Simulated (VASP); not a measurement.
# SiC: relaxation of the cell

SiC, F-43m (no. 216), 2 atoms in the cell. PBE; PAW potentials Si, C (PBE set).

## Input

INCAR.step1:
```
SYSTEM = SiC
PREC = Accurate
ENCUT = 720
EDIFF = 1E-8
ISMEAR = 0
SIGMA = 0.02
LREAL = .FALSE.
LASPH = .TRUE.
ALGO = Normal
NELM = 120
LWAVE = .FALSE.
LCHARG = .FALSE.
GGA = PE
IBRION = 2
ISIF = 3
NSW = 60
EDIFFG = -0.005
KPAR = 8
```

INCAR.step2, as INCAR.step1 but for:
```
- IBRION = 2
- EDIFFG = -0.005
+ IBRION = 1
+ EDIFFG = -0.001
```

KPOINTS:
```
k-points
0
Gamma
  12 12 12
```

POSCAR.step1:
```
SiC
1.0
    0.0000000000      2.1790000000      2.1790000000
    2.1790000000      0.0000000000      2.1790000000
    2.1790000000      2.1790000000      0.0000000000
Si C
1 1
Direct
    0.0000000000      0.0000000000      0.0000000000
    0.7500000000      0.7500000000      0.7500000000
```

Commands (each step's output is kept before the next begins):
```
cat potpaw_PBE.64/Si/POTCAR potpaw_PBE.64/C/POTCAR > POTCAR
cp INCAR.step1 INCAR
cp POSCAR.step1 POSCAR
mpirun -np 8 vasp_std > vasp.out
cp CONTCAR POSCAR
cp INCAR.step2 INCAR
mpirun -np 8 vasp_std > vasp.out
```

## Result

- Volume (A^3): 20.980
- Pressure left (GPa): 0.01
- Ionic steps: 4
- SCF steps in all: 46

Ionic steps (each pass sets up its plane waves anew for its first cell):

| Pass | Step | Energy (eV) | Volume (A^3/atom) | Pressure (GPa) | SCF steps |
|---|---|---|---|---|---|
| 1 | 1 | -15.06271 | 10.3460 | 3.03 | 14 |
| 1 | 2 | -15.06254 | 10.6419 | -2.97 | 9 |
| 1 | 3 | -15.06540 | 10.4901 | 0.00 | 9 |
| 2 | 4 | -15.06569 | 10.4901 | 0.01 | 14 |

The volume after each pass is 10.4901, 10.4901 A^3/atom.

VASP 6.6.1 took 19 s on 8 cores (Intel Xeon Platinum 8259CL @ 2.50GHz (Skylake/Cascade Lake)), a shared host.
